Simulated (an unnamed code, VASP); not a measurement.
# Hf2Ti2SbN3: VASP beside the unnamed code

Aim: how closely do two programs agree when they are given the same cell, functional and k mesh? The cell is invented: As first built, before any earlier steps moved the atoms: it takes the HfTiN2 structure with some of its atoms replaced by other elements, volume scaled by an estimate. It may not be a known or stable phase. The cell comes out of the VASP series on this material, whose earlier steps may have relaxed, scaled or displaced it; both programs get it as it stands.

Method: plane waves, with VASP 6.6.1 beside it; single point at LDA, in the unnamed code.

### Step 1. The starting structure

The cell holds 64 atoms: 16 Hf, 8 Sb, 16 Ti and 24 N. Cell: a = 10.300 Å, b = 10.300 Å, c = 20.600 Å, α = 140.5°, β = 140.5°, γ = 57.2°. It derives from Hf2Ti2SbN3. As first built, before any earlier steps moved the atoms: sites of the HfTiN2 structure (space group 123) filled with other elements, volume scaled by an estimate.

As a file:

```cif
data_structure
_symmetry_space_group_name_H-M 'P 1'
_symmetry_Int_Tables_number 1
_cell_length_a 10.3001
_cell_length_b 10.3001
_cell_length_c 20.6001
_cell_angle_alpha 140.460
_cell_angle_beta 140.460
_cell_angle_gamma 57.155
_cell_volume 878.31
loop_
_atom_site_label
_atom_site_type_symbol
_atom_site_fract_x
_atom_site_fract_y
_atom_site_fract_z
_atom_site_occupancy
Hf1 Hf 0.25000 0.25000 0.00000 1
Hf2 Hf 0.75000 0.75000 0.00000 1
Hf3 Hf 0.75000 0.25000 0.25000 1
Hf4 Hf 0.25000 0.75000 0.25000 1
Hf5 Hf 0.25000 0.25000 0.50000 1
Hf6 Hf 0.75000 0.75000 0.50000 1
Hf7 Hf 0.75000 0.25000 0.75000 1
Hf8 Hf 0.25000 0.75000 0.75000 1
Hf9 Hf 0.00000 0.00000 0.00000 1
Hf10 Hf 0.50000 0.50000 0.00000 1
Hf11 Hf 0.50000 0.00000 0.25000 1
Hf12 Hf 0.00000 0.50000 0.25000 1
Hf13 Hf 0.00000 0.00000 0.50000 1
Hf14 Hf 0.50000 0.50000 0.50000 1
Hf15 Hf 0.50000 0.00000 0.75000 1
Hf16 Hf 0.00000 0.50000 0.75000 1
Sb17 Sb 0.50000 0.50000 0.25000 1
Sb18 Sb 0.00000 0.00000 0.25000 1
Sb19 Sb 0.00000 0.50000 0.50000 1
Sb20 Sb 0.50000 0.00000 0.50000 1
Sb21 Sb 0.50000 0.50000 0.75000 1
Sb22 Sb 0.00000 0.00000 0.75000 1
Sb23 Sb 0.00000 0.50000 0.00000 1
Sb24 Sb 0.50000 0.00000 0.00000 1
Ti25 Ti 0.64295 0.64295 0.25000 1
Ti26 Ti 0.14295 0.14295 0.25000 1
Ti27 Ti 0.14295 0.64295 0.50000 1
Ti28 Ti 0.64295 0.14295 0.50000 1
Ti29 Ti 0.64295 0.64295 0.75000 1
Ti30 Ti 0.14295 0.14295 0.75000 1
Ti31 Ti 0.14295 0.64295 0.00000 1
Ti32 Ti 0.64295 0.14295 0.00000 1
Ti33 Ti 0.35705 0.35705 0.25000 1
Ti34 Ti 0.85705 0.85705 0.25000 1
Ti35 Ti 0.85705 0.35705 0.50000 1
Ti36 Ti 0.35705 0.85705 0.50000 1
Ti37 Ti 0.35705 0.35705 0.75000 1
Ti38 Ti 0.85705 0.85705 0.75000 1
Ti39 Ti 0.85705 0.35705 0.00000 1
Ti40 Ti 0.35705 0.85705 0.00000 1
N41 N 0.38024 0.38024 0.00000 1
N42 N 0.88024 0.88024 0.00000 1
N43 N 0.88024 0.38024 0.25000 1
N44 N 0.38024 0.88024 0.25000 1
N45 N 0.38024 0.38024 0.50000 1
N46 N 0.88024 0.88024 0.50000 1
N47 N 0.88024 0.38024 0.75000 1
N48 N 0.38024 0.88024 0.75000 1
N49 N 0.11976 0.11976 0.00000 1
N50 N 0.61976 0.61976 0.00000 1
N51 N 0.61976 0.11976 0.25000 1
N52 N 0.11976 0.61976 0.25000 1
N53 N 0.11976 0.11976 0.50000 1
N54 N 0.61976 0.61976 0.50000 1
N55 N 0.61976 0.11976 0.75000 1
N56 N 0.11976 0.61976 0.75000 1
N57 N 0.25000 0.25000 0.25000 1
N58 N 0.75000 0.75000 0.25000 1
N59 N 0.75000 0.25000 0.50000 1
N60 N 0.25000 0.75000 0.50000 1
N61 N 0.25000 0.25000 0.75000 1
N62 N 0.75000 0.75000 0.75000 1
N63 N 0.75000 0.25000 0.00000 1
N64 N 0.25000 0.75000 0.00000 1
```

### Step 2. VASP: single point, LDA

A single point gives forces, pressure and levels at one fixed geometry, so differences don't come from the geometry; what else differs is listed under the comparison.

Lines of VASP's logs that name or quote its potential files are left out.

The input, INCAR:

```
SYSTEM = Hf2Ti2SbN3
PREC = Normal
ENCUT = 400
EDIFF = 1E-05
NELM = 120
ISMEAR = 1
SIGMA = 0.2
LREAL = Auto
ALGO = Fast
GGA = CA
LORBIT = 11
LWAVE = .FALSE.
LCHARG = .FALSE.
```

The input, POSCAR:

```
Hf2Ti2SbN3
1.0
   -3.4839384546      3.4839384546      9.0452031540
    3.4839384546     -3.4839384546      9.0452031540
    6.9678769092      6.9678769092    -18.0904063080
Hf Sb Ti N
16 8 16 24
Direct
    0.2500000000      0.2500000000      0.0000000000
    0.7500000000      0.7500000000      0.0000000000
    0.7500000000      0.2500000000      0.2500000000
    0.2500000000      0.7500000000      0.2500000000
    0.2500000000      0.2500000000      0.5000000000
    0.7500000000      0.7500000000      0.5000000000
    0.7500000000      0.2500000000      0.7500000000
    0.2500000000      0.7500000000      0.7500000000
    0.0000000000      0.0000000000      0.0000000000
    0.5000000000      0.5000000000      0.0000000000
    0.5000000000      0.0000000000      0.2500000000
    0.0000000000      0.5000000000      0.2500000000
    0.0000000000      0.0000000000      0.5000000000
    0.5000000000      0.5000000000      0.5000000000
    0.5000000000      0.0000000000      0.7500000000
    0.0000000000      0.5000000000      0.7500000000
    0.5000000000      0.5000000000      0.2500000000
    0.0000000000      0.0000000000      0.2500000000
    0.0000000000      0.5000000000      0.5000000000
    0.5000000000      0.0000000000      0.5000000000
    0.5000000000      0.5000000000      0.7500000000
    0.0000000000      0.0000000000      0.7500000000
    0.0000000000      0.5000000000      0.0000000000
    0.5000000000      0.0000000000      0.0000000000
    0.6429526619      0.6429526619      0.2500000000
    0.1429526619      0.1429526619      0.2500000000
    0.1429526619      0.6429526619      0.5000000000
    0.6429526619      0.1429526619      0.5000000000
    0.6429526619      0.6429526619      0.7500000000
    0.1429526619      0.1429526619      0.7500000000
    0.1429526619      0.6429526619      0.0000000000
    0.6429526619      0.1429526619      0.0000000000
    0.3570473381      0.3570473381      0.2500000000
    0.8570473381      0.8570473381      0.2500000000
    0.8570473381      0.3570473381      0.5000000000
    0.3570473381      0.8570473381      0.5000000000
    0.3570473381      0.3570473381      0.7500000000
    0.8570473381      0.8570473381      0.7500000000
    0.8570473381      0.3570473381      0.0000000000
    0.3570473381      0.8570473381      0.0000000000
    0.3802356812      0.3802356811      0.0000000000
    0.8802356812      0.8802356812      0.0000000000
    0.8802356812      0.3802356811      0.2500000000
    0.3802356812      0.8802356811      0.2500000000
    0.3802356811      0.3802356812      0.5000000000
    0.8802356811      0.8802356811      0.5000000000
    0.8802356811      0.3802356811      0.7500000000
    0.3802356811      0.8802356812      0.7500000000
    0.1197643188      0.1197643188      0.0000000000
    0.6197643189      0.6197643188      0.0000000000
    0.6197643188      0.1197643188      0.2500000000
    0.1197643189      0.6197643188      0.2500000000
    0.1197643188      0.1197643188      0.5000000000
    0.6197643189      0.6197643188      0.5000000000
    0.6197643188      0.1197643188      0.7500000000
    0.1197643188      0.6197643188      0.7500000000
    0.2500000000      0.2500000000      0.2500000000
    0.7500000000      0.7500000000      0.2500000000
    0.7500000000      0.2500000000      0.5000000000
    0.2500000000      0.7500000000      0.5000000000
    0.2500000000      0.2500000000      0.7500000000
    0.7500000000      0.7500000000      0.7500000000
    0.7500000000      0.2500000000      0.0000000000
    0.2500000000      0.7500000000      0.0000000000
```

The input, KPOINTS:

```
Automatic mesh
0
Gamma
4 4 4
0 0 0
```

PAW data sets: Hf, Sb, Ti and N (LDA family, release 64).

Command:

```
$ export OMP_NUM_THREADS=5
$ mpirun -np 1 vasp_std
```

Numbers of over 12 decimals in the logs are rounded to 6 here.

What it wrote:

```text
[banner, memory and clock lines left out]
running    1 mpi-ranks, on    1 nodes
[...]
Offloading initialized ...    1 GPUs detected
[...]
LDA part: xc-table for (Slater(with rela. corr.)+CA(PZ))
 , standard interpolation
 POSCAR, INCAR and KPOINTS ok, starting setup
[...]
entering main loop
       N       E                     dE             d eps       ncg     rms          rms(c)
DAV:   1     0.238320836174E+04    0.23832E+04   -0.89156E+04  7434   0.119E+03
DAV:   2     0.775890833359E+02   -0.23056E+04   -0.22147E+04  7435   0.326E+02
DAV:   3    -0.650552320638E+03   -0.72814E+03   -0.71150E+03 11721   0.159E+02
DAV:   4    -0.718841749772E+03   -0.68289E+02   -0.67136E+02 10868   0.546E+01
[...]
RMM:  20    -0.608734508870E+03   -0.99687E-05   -0.23218E-04  9453   0.246E-02    0.199E-02
RMM:  21    -0.608734495881E+03    0.12989E-04    0.11542E-05  6660   0.135E-02    0.108E-02
RMM:  22    -0.608734492530E+03    0.33510E-05   -0.64780E-06  7329   0.124E-02
   1 F= -.60873449E+03 E0= -.60875143E+03  d E =0.508063E-01
```

Hardware: 1 × NVIDIA H100 80GB HBM3 (shared with other runs) with 1 MPI rank × 5 threads of AMD EPYC 7R13 (Zen 3), shared host.

From OUTCAR (step 2):

```text
  Total       -5.1684099     -5.1684099    -20.3958519      0.2057316      0.0000000      0.0000000
  in kB       -9.4279717     -9.4279717    -37.2051596      0.3752860      0.0000000      0.0000000
  external PRESSURE =     -18.6870344 kB  Pullay stress =       0.0000000 kB

 POSITION                                       TOTAL-FORCE (eV/Angst)
 -----------------------------------------------------------------------------------
      0.00000      0.00000      4.52260        -0.000000     -0.000000      0.000000
      0.00000      0.00000     13.56780        -0.000000      0.000000      0.000000
      0.00000      3.48394      4.52260         0.000000     -0.000000      0.000000
      3.48394      0.00000      4.52260         0.000000     -0.000000      0.000000
      3.48394      3.48394     -4.52260         0.000000      0.000000      0.000000
      3.48394      3.48394      4.52260         0.000000     -0.000000      0.000000
      3.48394      6.96788     -4.52260         0.000000      0.000000      0.000000
      6.96788      3.48394     -4.52260        -0.000000     -0.000000      0.000000
      0.00000      0.00000      0.00000         0.000000     -0.000000      0.000000
      0.00000      0.00000      9.04520        -0.000000     -0.000000      0.000000
      0.00000      3.48394      0.00000        -0.000000     -0.000000      0.000000
      3.48394      0.00000      0.00000         0.000000      0.000000      0.000000
      3.48394      3.48394     -9.04520         0.000000      0.000000      0.000000
      3.48394      3.48394      0.00000         0.000000      0.000000      0.000000
[...]
-----------------------------------------------------------------------------------
    total drift:                                0.000001     -0.000001      0.000004

  FREE ENERGIE OF THE ION-ELECTRON SYSTEM (eV)
  ---------------------------------------------------
  free  energy   TOTEN  =      -608.7344925301 eV

  energy  without entropy=     -608.7852988608  energy(sigma->0) =     -608.75142797

[... 1 further part left out ...]
```

This run has no spin polarisation, although Ti can carry a moment. The data sets Hf and Ti keep the semicore shell frozen, which is cheaper and a little less accurate.

(Part 1 of 2 ends here.)

[Lines on the potential files, build, host, timing and source positions are cut from VASP's logs without a mark.]

[Logs are printed without paths, hosts, clocks, repeated set-up lines and the standing remarks that a program may print on its own settings, such as how far it seeks lower states.]

[Hosts, paths, dates, database ids (printed as entryN), source tags and the programs' standing remarks are cut or masked in the printed files.]
